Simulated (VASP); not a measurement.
Wanted: the native input for a VASP 6.6.1 run.

```
Task                   : single point
Functional             : PBEsol
Potentials or basis    : VASP PAW PBE potentials, release 64 (Mg, Zn)
Cutoff                 : 520 eV
k mesh                 : 10 × 10 × 3
Occupations            : fermi-dirac, width 0.05 eV
Spin                   : no spin polarisation
Dipole correction      : no
Further INCAR settings : ALGO = Normal; EDIFF = 1e-07; NBANDS = 27
```

The structure of MgZn3 lies in POSCAR:

```
MgZn3
1.0
    2.9448114973      0.0000000000      0.0000000000
   -1.4724057487      2.5502815660      0.0000000000
    0.0000000000      0.0000000000      8.5015947762
Mg Zn
1 3
Direct
    0.6666666667      0.3333333333      0.5000000000
    0.6666666667      0.3333333333      0.0000000000
    0.0000000000      0.0000000000      0.7654865396
    0.0000000000      0.0000000000      0.2345134604
```

One way to write it, as run:

INCAR

```
SYSTEM = MgZn3
  PREC = Accurate
  ENCUT = 520
  EDIFF = 1E-7
  ISMEAR = -1
  SIGMA = 0.05
  LREAL = .False.
  LASPH = .True.
  NELM = 100
  ALGO = Normal
  ISIF = 2
  LWAVE = .False.
  LCHARG = .False.
  GGA = PS
  NBANDS = 27
```

KPOINTS

```
regular mesh
0
Gamma
  10 10 3
  0 0 0
```

Potentials or basis: VASP PAW PBE potentials, release 64 (Mg, Zn).

Command:

```sh
$ cat potpaw_PBE.64/Mg/POTCAR potpaw_PBE.64/Zn/POTCAR > POTCAR
$ mpirun -np 1 vasp_std > vasp.out
```

It gave:

| Item | Value |
| --- | --- |
| Pressure | 0.2 GPa |
| Largest force | 0.022 eV/Å |
| Band gap on the k mesh | zero (band 19 reaches 4.63 eV, above the bottom of band 20 at 2.08 eV) |

Caveat: the PAW data sets were made with another functional, which shifts forces and pressure a little.

It took 47 s on 1 thread of Intel(R) Xeon(R) Platinum 8175M CPU @ 2.50GHz (Skylake/Cascade Lake), on a shared host, peak memory 0.21 GiB.
